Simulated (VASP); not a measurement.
# Al24O35F (a cell with a defect) in VASP: single point with PBE

Aim: the single point of Al24O35F (a cell with a defect) with PBE.

Everything below comes from runs of VASP 6.6.1. Logs are shortened: lines on timing, memory, paths and dates and some standing lists are left out, and cuts for length are marked.

## Step 1: The cell of the first run

The cell holds a defect, 60 atoms: a = 4.760 Å, b = 4.760 Å, c = 25.991 Å, α = 90.00°, β = 90.00°, γ = 60.00°.

## Step 2: Single point, PBE

Contents of INCAR:

```
PREC     = Accurate       # precision mode
ENCUT    = 520            # plane-wave cutoff, eV
EDIFF    = 1E-6           # SCF threshold, eV
ISMEAR   = 0              # smearing method
SIGMA    = 0.01           # smearing width, eV
LREAL    = Auto         
LASPH    = True           # aspherical terms in the spheres
NELM     = 60             # most SCF steps
ALGO     = Normal         # electronic algorithm
ISIF     = 2              # what is computed and relaxed
LWAVE    = False          # write WAVECAR
LCHARG   = False          # write CHGCAR
GGA      = PE             # functional
NELECT   = 288.0        
NBANDS   = 180            # bands
LUSENCCL = False
```

Contents of KPOINTS:

```
Automatic mesh
0
Gamma
  3 3 2
```

Contents of POSCAR:

```
Al24O35F
1.0
    2.3802500000     -4.1227139347      0.0000000000
   -2.3802500000     -4.1227139347      0.0000000000
    0.0000000000      0.0000000002    -25.9912000002
Al F O
24 1 35
Direct
   -0.0043878181     -0.0053170562      0.8265696395
    0.3299620694      0.3530600757      0.6532524315
    0.6677719116      0.6721742421      0.4878330344
   -0.0008378716      0.0031694571      0.3226831230
    0.3306324865      0.3346720590      0.1575795562
    0.6620880639      0.6661640977      0.9923265571
   -0.0055075754     -0.0011052449      0.9288336323
    0.3136065910      0.3367045973      0.7634142352
    0.6719837229      0.6710544848      0.5900970271
    0.0005025689      0.0045786027      0.4243401095
    0.3319946076      0.3360341801      0.2590871105
    0.6634972096      0.6675045383      0.0939835437
    0.0309360778     -0.0026989974      0.6722844781
    0.3354000547      0.3384143926      0.5070734435
    0.6662276881      0.6702935774      0.3416939840
   -0.0022485062      0.0017677414      0.1765224999
    0.3292005679      0.3333198396      0.0114285951
    0.6612777996      0.6661507098      0.8465854422
    0.0005159569      0.0053888671      0.5700812245
    0.3333468270      0.3374660988      0.4052380716
    0.6648989253      0.6689151729      0.2401441668
   -0.0036269107      0.0004389785      0.0749726827
    0.3282522741      0.3312666119      0.9095932232
    0.6693656640      0.6357305888      0.7443821886
    0.6709120179     -0.0042453512      0.7083333333
    0.9787871365      0.3661697538      0.5425076466
    0.3072391478      0.6983253294      0.3752180943
    0.6376750424      0.0289916243      0.2083333333
    0.9683413373      0.3594275188      0.0414485724
    0.3004969129      0.6878795302      0.8741590200
    0.0428012363      0.3223769550      0.7089471082
    0.3650860643      0.6675349167      0.5425892791
    0.6943333437      0.0019783457      0.3752644366
    0.0249179692      0.3352466888      0.2083396087
    0.3552584400      0.6685324196      0.0414614491
    0.6871250484      0.0008744093      0.8749320477
    0.3442897116      0.6238654304      0.7077195585
    0.6657922573      0.9795416183      0.5417346189
   -0.0018657530      0.3114082267      0.3752052176
    0.3314199778      0.6417486975      0.2083270580
    0.6646883209      0.9723333229      0.0414022300
   -0.0008682500      0.3015806023      0.8740773876
    0.3578834653      0.9617515033      0.7901252223
    0.7049151633      0.3087832014      0.6265414444
    0.0295149461      0.6457912531      0.4587663582
    0.3596929559      0.9764786685      0.2917719357
    0.6901879982      0.3069737108      0.1248947309
    0.0208754136      0.6371517206      0.9579003085
    0.9597747721      0.6664581767      0.7917104545
    0.3252018337      0.0024695237      0.6261792747
    0.6426120771      0.3357815752      0.4587555769
    0.9724935211      0.6688278544      0.2917598706
    0.3030062300      0.0020878429      0.1248953416
    0.6337097612      0.3355255109      0.9579701217
    0.6641971430      0.3414648329      0.7904873919
    0.0002084900      0.7068918946      0.6249562121
    0.3311411557      0.0329569055      0.4586965450
    0.6645788237      0.3636604367      0.2917713250
   -0.0021611877      0.6941731456      0.1249067961
    0.3308850914      0.0240545896      0.9579110897
```

Potentials or basis: VASP PAW PBE potentials, release 64 (Al, F, O).

Command:

```sh
> cat potpaw_PBE.64/Al/POTCAR potpaw_PBE.64/F/POTCAR potpaw_PBE.64/O/POTCAR > POTCAR
> mpirun -np 1 vasp_std > vasp.out
```

OUTCAR:

```text
PREC = Accurate
   ENCUT = 520
   EDIFF = 1E-6
   ISMEAR = 0
   LREAL = Auto
   LASPH = True
   NELM = 60
   ISIF = 2
   GGA = PE
   NELECT = 288.0

 ion  position               nearest neighbor table
   1  0.996  0.995  0.827-  55 1.87  49 1.89  43 1.90  30 1.91  42 1.92  36 1.92   7 2.66  18 2.78
                            18 2.79  18 2.82   8 3.17   8 3.18   8 3.26
   2  0.330  0.353  0.653-  56 1.79  50 1.82  44 1.83  37 1.94  31 2.05  25 2.19  13 2.70  13 2.75
                             8 2.87  13 2.93   9 3.17   9 3.18   9 3.26
   3  0.668  0.672  0.488-  45 1.83  57 1.83  51 1.83  38 2.02  32 2.03  26 2.04   9 2.66  14 2.79
                            14 2.79  14 2.80  10 3.20  10 3.21  10 3.21
   4  0.999  0.003  0.323-  46 1.84  58 1.84  52 1.84  33 2.00  27 2.00  39 2.00  10 2.64  15 2.79
                            15 2.79  15 2.79  11 3.20  11 3.21  11 3.21
   5  0.331  0.335  0.158-  47 1.86  59 1.86  53 1.86  34 1.96  28 1.97  40 1.97  11 2.64  16 2.79
                            16 2.79  16 2.79  12 3.20  12 3.21  12 3.21
   6  0.662  0.666  0.992-  48 1.87  60 1.87  54 1.87  35 1.94  29 1.94  41 1.94  12 2.64  17 2.79
                            17 2.79  17 2.79   7 3.20   7 3.21   7 3.21
   7  0.994  0.999  0.929-  48 1.83  54 1.83  60 1.83  36 2.02  42 2.03  30 2.04   1 2.66  23 2.79
                            23 2.79  23 2.80   6 3.20   6 3.21   6 3.21
   8  0.314  0.337  0.763-  49 1.79  55 1.82  43 1.83  31 1.94  37 2.05  25 2.19  24 2.70  24 2.75
                             2 2.87  24 2.93   1 3.17   1 3.18   1 3.26
   9  0.672  0.671  0.590-  50 1.87  56 1.89  44 1.90  26 1.91  32 1.92  38 1.92   3 2.66  19 2.78
                            19 2.79  19 2.82   2 3.17   2 3.18   2 3.26
  10  0.001  0.005  0.424-  45 1.87  51 1.87  57 1.87  39 1.94  27 1.94  33 1.94   4 2.64  20 2.79
                            20 2.79  20 2.79   3 3.20   3 3.21   3 3.21
  11  0.332  0.336  0.259-  46 1.86  52 1.86  58 1.86  40 1.96  28 1.97  34 1.97   5 2.64  21 2.79
                            21 2.79  21 2.79   4 3.20   4 3.21   4 3.21
  12  0.663  0.668  0.094-  47 1.84  53 1.84  59 1.84  41 2.00  29 2.00  35 2.00   6 2.64  22 2.79
                            22 2.79  22 2.79   5 3.20   5 3.21   5 3.21
  13  0.031  0.997  0.672-  31 1.84  50 1.85  37 1.89  56 1.91  44 1.93  25 1.96  19 2.66   2 2.70
                             2 2.75   2 2.93  24 3.24  24 3.24
  14  0.335  0.338  0.507-  38 1.88  26 1.88  32 1.88  51 1.92  45 1.93  57 1.93  20 2.65   3 2.79
                             3 2.79   3 2.80  19 3.19  19 3.20  19 3.20
  15  0.666  0.670  0.342-  27 1.86  39 1.86  33 1.87  52 1.95  46 1.95  58 1.96  21 2.64   4 2.79
                             4 2.79   4 2.79  20 3.20  20 3.21  20 3.21
  16  0.998  0.002  0.177-  28 1.85  40 1.85  34 1.85  53 1.98  47 1.98  59 1.99  22 2.64   5 2.79
                             5 2.79   5 2.79  21 3.20  21 3.21  21 3.21
  17  0.329  0.333  0.011-  29 1.83  41 1.83  35 1.84  54 2.01  48 2.01  60 2.02  23 2.65   6 2.79
                             6 2.79   6 2.79  22 3.20  22 3.21  22 3.21
  18  0.661  0.666  0.847-  36 1.81  30 1.82  42 1.82  49 2.01  43 2.05  55 2.12  24 2.66   1 2.78
                             1 2.79   1 2.82  23 3.19  23 3.20  23 3.20
  19  0.001  0.005  0.570-  38 1.81  26 1.82  32 1.82  56 2.01  44 2.05  50 2.12  13 2.66   9 2.78
                             9 2.79   9 2.82  14 3.19  14 3.20  14 3.20
  20  0.333  0.337  0.405-  27 1.83  33 1.83  39 1.84  57 2.01  45 2.01  51 2.02  14 2.65  10 2.79
                            10 2.79  10 2.79  15 3.20  15 3.21  15 3.21
  21  0.665  0.669  0.240-  28 1.85  34 1.85  40 1.85  58 1.98  46 1.98  52 1.99  15 2.64  11 2.79
                            11 2.79  11 2.79  16 3.20  16 3.21  16 3.21
  22  0.996  0.000  0.075-  29 1.86  35 1.86  41 1.87  59 1.95  47 1.95  53 1.96  16 2.64  12 2.79
                            12 2.79  12 2.79  17 3.20  17 3.21  17 3.21
  23  0.328  0.331  0.910-  36 1.88  30 1.88  42 1.88  60 1.92  48 1.93  54 1.93  17 2.65   7 2.79
                             7 2.79   7 2.80  18 3.19  18 3.20  18 3.20
  24  0.669  0.636  0.744-  37 1.84  55 1.85  31 1.89  49 1.91  43 1.93  25 1.96  18 2.66   8 2.70
                             8 2.75   8 2.93  13 3.24  13 3.24
  25  0.671  0.996  0.708-  13 1.96  24 1.96   2 2.19   8 2.19
  26  0.979  0.366  0.543-  19 1.82  14 1.88   9 1.91   3 2.04
  27  0.307  0.698  0.375-  20 1.83  15 1.86  10 1.94   4 2.00
  28  0.638  0.029  0.208-  16 1.85  21 1.85   5 1.97  11 1.97
  29  0.968  0.359  0.041-  17 1.83  22 1.86   6 1.94  12 2.00
  30  0.300  0.688  0.874-  18 1.82  23 1.88   1 1.91   7 2.04
[... 28 lines left out ...]
  59  0.998  0.694  0.125-  12 1.84   5 1.86  22 1.95  16 1.99
  60  0.331  0.024  0.958-   7 1.83   6 1.87  23 1.92  17 2.02

  LATTYP: Found a hexagonal cell.
 ALAT       =     4.7605000000
 C/A-ratio  =     5.4597626300

  Lattice vectors:

[... 212 lines left out ...]
 -0.333333  0.333333  0.500000      2.000000
   k-points           NKPTS =      8   k-points in BZ     NKDIM =      8   number of bands    NBANDS=    180
   number of dos      NEDOS =    301   number of ions     NIONS =     60
   total plane-waves  NPLWV = 254016
   dimension x,y,z NGX =    36 NGY =   36 NGZ =  196
   dimension x,y,z NGXF=    72 NGYF=   72 NGZF=  392
   ions per type =              24   1  35
   NGX,Y,Z   is equivalent  to a cutoff of  12.57, 12.57, 12.54 a.u.
   NGXF,Y,Z  is equivalent  to a cutoff of  25.14, 25.14, 25.07 a.u.
 SYSTEM =  unknown system
   PREC   = accura    normal or accurate (medium, high low for compatibility)
   ISTART =      0    job   : 0-new  1-cont  2-samecut
   ICHARG =      2    charge: 1-file 2-atom 10-const
   ISPIN  =      1    spin polarized calculation?
   LNONCOLLINEAR =      F non collinear calculations
   LSORBIT =      F    spin-orbit coupling
   LASPH  =      T    aspherical Exc in radial PAW
   ENCUT  =  520.0 eV  38.22 Ry    6.18 a.u.   8.85  8.85 48.33*2*pi/ulx,y,z
   NELM   =     60;   NELMIN=  2; NELMDL= -5     # of ELM steps
   EDIFF  = 0.1E-05   stopping-criterion for ELM
   LREAL  =      T    real-space projection
   EDIFFG = 0.1E-04   stopping-criterion for IOM
   NSW    =      0    number of steps for IOM
   IBRION =     -1    ionic relax: 0-MD 1-quasi-New 2-CG
   NFREE  =      0    steps in history (QN), initial steepest desc. (CG)
   ISIF   =      2    stress and relaxation
   ISYM   =      2    0-nonsym 1-usesym 2-fastsym
   POTIM  = 0.5000    time-step for ionic-motion
   TEBEG  =    0.0;   TEEND  =   0.0 temperature during run
   PSTRESS=    0.0 pullay stress
   NELECT =     288.0000    total number of electrons
   NUPDOWN=      -1.0000    fix difference up-down
   EMIN   =  10.00;   EMAX   =-10.00  energy-range for DOS
   EFERMI =   0.00;   METHOD = LEGACY
   ISMEAR =     0;   SIGMA  =   0.01  broadening in eV -4-tet -1-fermi 0-gaus
   EFERMI_NEDOS =   21; number of points for ismear=-14 and -15
   IALGO  =     38    algorithm
   IMIX   =      4    mixing-type and parameters
     AMIX     =   0.40;   BMIX     =  1.00
     AMIX_MAG =   1.60;   BMIX_MAG =  1.00
  volume/ion in A,a.u.               =       8.50        57.37
  Fermi-wavevector in a.u.,A,eV,Ry     =   1.353064  2.556920 24.909299  1.830782
  Thomas-Fermi vector in A             =   2.480350
   LORBIT       =      0    0 simple, 1 ext, 2 COOP (PROOUT), +10 PAW based schemes
   GGA     = PE    functional components
   LHFCALC =     F    Hartree Fock is set to
   AEXX    =    0.0000 exact exchange contribution
   IVDW    =     0    specifies the selected vdW correction
   LEPSILON=     F    determine dielectric tensor
   LRPA    =     F    only Hartree local field effects (RPA)
 non-spin polarized calculation
 Gauss-broadening in eV      SIGMA  =   0.01
  energy-cutoff  :      520.00
  volume of cell :      510.11
 maximum number of plane-waves:     13788
   NGX = 17   NGY = 17   NGZ = 97

 number of electron     287.9999991 magnetization

 Free energy of the ion-electron system (eV)
  ---------------------------------------------------
  ext. energy  EPLUGINS =         0.00000000
  ---------------------------------------------------
  free energy    TOTEN  =      -453.44866808 eV

  energy without entropy =     -453.44866808  energy(sigma->0) =     -453.44866808

 E-fermi :   6.9200     XC(G=0): -11.6564

 val. band max:        6.8071098616   @ k =   0.0000   0.0000   0.0000
 cond. band min:      11.1927743500   @ k =   0.0000   0.0000   0.0000
 fundamental gap:      4.3856644884
 Fermi energy:         6.9199621685

 k-point     1 :       0.0000    0.0000    0.0000
  band No.  band energies     occupation
      1     -18.8561      2.00000
      2     -13.6297      2.00000
      3     -13.3959      2.00000
      4     -12.7905      2.00000
      5     -12.5896      2.00000
      6     -12.3361      2.00000
[... 1261 lines left out ...]
    155      15.6624      0.00000
    156      15.6739      0.00000
 [bands above 156 left out]

------------------------ aborting loop because EDIFF is reached ----------------------------------------

  FORCE on cell =-STRESS in cart. coord.  units (eV):
  Direction    XX          YY          ZZ          XY          YZ          ZX
  --------------------------------------------------------------------------------------
  -------------------------------------------------------------------------------------
  Total       17.5881429     15.5747370     12.3791392      0.0000000     -1.6738613      0.0000000
  in kB       55.2418821     48.9180574     38.8811345      0.0000000     -5.2573628      0.0000000
  external PRESSURE =      47.6803580 kB  Pullay stress =       0.0000000 kB

 VOLUME and BASIS-vectors are now :
 -----------------------------------------------------------------------------
  energy-cutoff  :      520.00
  volume of cell :      510.11
      direct lattice vectors                 reciprocal lattice vectors
     2.380250000 -4.122713935  0.000000000     0.210061968 -0.121279334 -0.000000000
    -2.380250000 -4.122713935  0.000000000    -0.210061968 -0.121279334 -0.000000000
     0.000000000  0.000000000-25.991200000     0.000000000 -0.000000000 -0.038474561

 POSITION                                       TOTAL-FORCE (eV/Angst)
 -----------------------------------------------------------------------------------
      0.00221     -8.20542    -21.48354         0.006713      0.005782      0.007638
     -0.05498     -2.81590    -16.97881        -0.019113      0.005247      0.018650
     -0.01048     -5.52421    -12.67937        -0.008211     -0.003161     -0.000608
      2.37071     -4.13233     -8.38692        -0.002580     -0.000540      0.003611
     -0.00962     -2.74286     -4.09568        -0.002004      0.000159      0.003702
     -0.00970     -5.47600    -25.79176         0.001750      0.004231      0.003420
[... 52 lines left out ...]
      0.72280     -6.97568     -3.24648        -0.004801     -0.003461      0.004234
      0.73033     -1.46331    -24.89726        -0.002015     -0.007189     -0.000705
 -----------------------------------------------------------------------------------
    total drift:                                0.005699      0.000004      0.000106

  FREE ENERGIE OF THE ION-ELECTRON SYSTEM (eV)
  ---------------------------------------------------
  free  energy   TOTEN  =      -453.4486680778 eV

  energy  without entropy=     -453.4486680778  energy(sigma->0) =     -453.44866808
```

It took 5.6 min on 1 × NVIDIA H100 80GB with 1 thread of Intel Xeon Platinum 8481C at 2.70GHz (Sapphire Rapids), shared host; peak memory 1.7 GiB.

What came out:

```
Free energy   : -453.4487 eV
Largest force : 0.027 eV/Å
```

Forces in eV/Å, atoms in the order of the input:
```
Al   0.007  0.006  0.008
Al  -0.019  0.005  0.019
Al  -0.008 -0.003 -0.001
Al  -0.003 -0.001  0.004
Al  -0.002  0.000  0.004
Al   0.002  0.004  0.003
Al  -0.008  0.003  0.001
Al  -0.019 -0.005 -0.019
Al   0.007 -0.006 -0.008
Al   0.002 -0.004 -0.003
Al  -0.002  0.000 -0.004
Al  -0.003  0.001 -0.004
Al   0.002  0.016 -0.009
Al   0.012  0.001 -0.005
Al   0.001 -0.001 -0.001
Al   0.000  0.001 -0.002
Al  -0.002 -0.001 -0.003
Al  -0.008 -0.003  0.004
Al  -0.008  0.003 -0.004
Al  -0.002  0.001  0.003
Al   0.000 -0.001  0.002
Al   0.001  0.001  0.001
Al   0.012 -0.001  0.005
Al   0.002 -0.016  0.009
F   -0.001  0.000  0.000
O   -0.007  0.004 -0.002
O   -0.005  0.002 -0.001
O   -0.005  0.000  0.000
O   -0.005 -0.002  0.001
O   -0.007 -0.004  0.002
O   -0.001 -0.017 -0.002
O    0.014  0.002  0.005
O    0.004 -0.003  0.000
O    0.004 -0.004  0.000
O    0.004 -0.005  0.001
O   -0.005 -0.001  0.001
O   -0.001  0.017  0.002
O   -0.005  0.001 -0.001
O    0.004  0.005 -0.001
O    0.004  0.004  0.000
O    0.004  0.003  0.000
O    0.014 -0.002 -0.005
O    0.000  0.010 -0.005
O    0.000 -0.010  0.005
O    0.005 -0.006  0.004
O    0.007  0.002 -0.001
O    0.007 -0.002  0.001
O    0.005  0.006 -0.004
O    0.007  0.000  0.007
O    0.007  0.011  0.005
O   -0.002  0.007  0.001
O   -0.005  0.003 -0.004
O   -0.003  0.005  0.004
O   -0.003 -0.002 -0.002
O    0.007 -0.011 -0.005
O    0.007  0.000 -0.007
O   -0.003  0.002  0.002
O   -0.003 -0.005 -0.004
O   -0.005 -0.003  0.004
O   -0.002 -0.007 -0.001
```

Caveat: the k points lie up to 0.51 Å⁻¹ apart; the cell carries a net charge on a neutralising background, which shifts energy and pressure; the cell is charged against a uniform background, so pressure and absolute levels hang on convention.
